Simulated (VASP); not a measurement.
Wanted: the native input for a VASP 6.6.1 run.

```yaml
Task: single point
Functional: LDA
Potentials_or_basis: VASP PAW LDA potentials, release 64 (La, Pd)
Cutoff: 520 eV
k_mesh: 6 × 6 × 6
Occupations: fermi-dirac, width 0.05 eV
Spin: no spin polarisation
Dipole_correction: no
Further_INCAR_settings: ALGO = Normal; EDIFF = 1e-06; NBANDS = 28
```

The structure of LaPd3 lies in POSCAR:

```
LaPd3
1.0
    4.2280000000      0.0000000000      0.0000000000
    0.0000000000      4.2280000000      0.0000000000
    0.0000000000      0.0000000000      4.2280000000
La Pd
1 3
Direct
    0.0000000000      0.0000000000      0.0000000000
    0.0000000000      0.5000000000      0.5000000000
    0.5000000000      0.0000000000      0.5000000000
    0.5000000000      0.5000000000      0.0000000000
```

The input as run:

INCAR

```
  ALGO = Normal
  EDIFF = 1E-6
  ENCUT = 520
  ISIF = 2
  ISMEAR = -1
  LASPH = T
  LCHARG = F
  LREAL = F
  LWAVE = F
  NBANDS = 28
  NELM = 60
  PREC = Accurate
  SIGMA = 0.05
```

KPOINTS

```
k-points
0
Gamma
  6 6 6
```

Potentials or basis: VASP PAW LDA potentials, release 64 (La, Pd).

Command:

```bash
$ cat potpaw_LDA.64/La/POTCAR potpaw_LDA.64/Pd/POTCAR > POTCAR
$ mpirun -np 1 vasp_std > vasp.out
```

Results of the run:

| Item | Value |
| --- | --- |
| Pressure | -9.4 GPa |

It took 68 s on 1 thread of AMD EPYC 7R13 Processor (Zen 3) (shared host), peak memory 0.15 GiB.
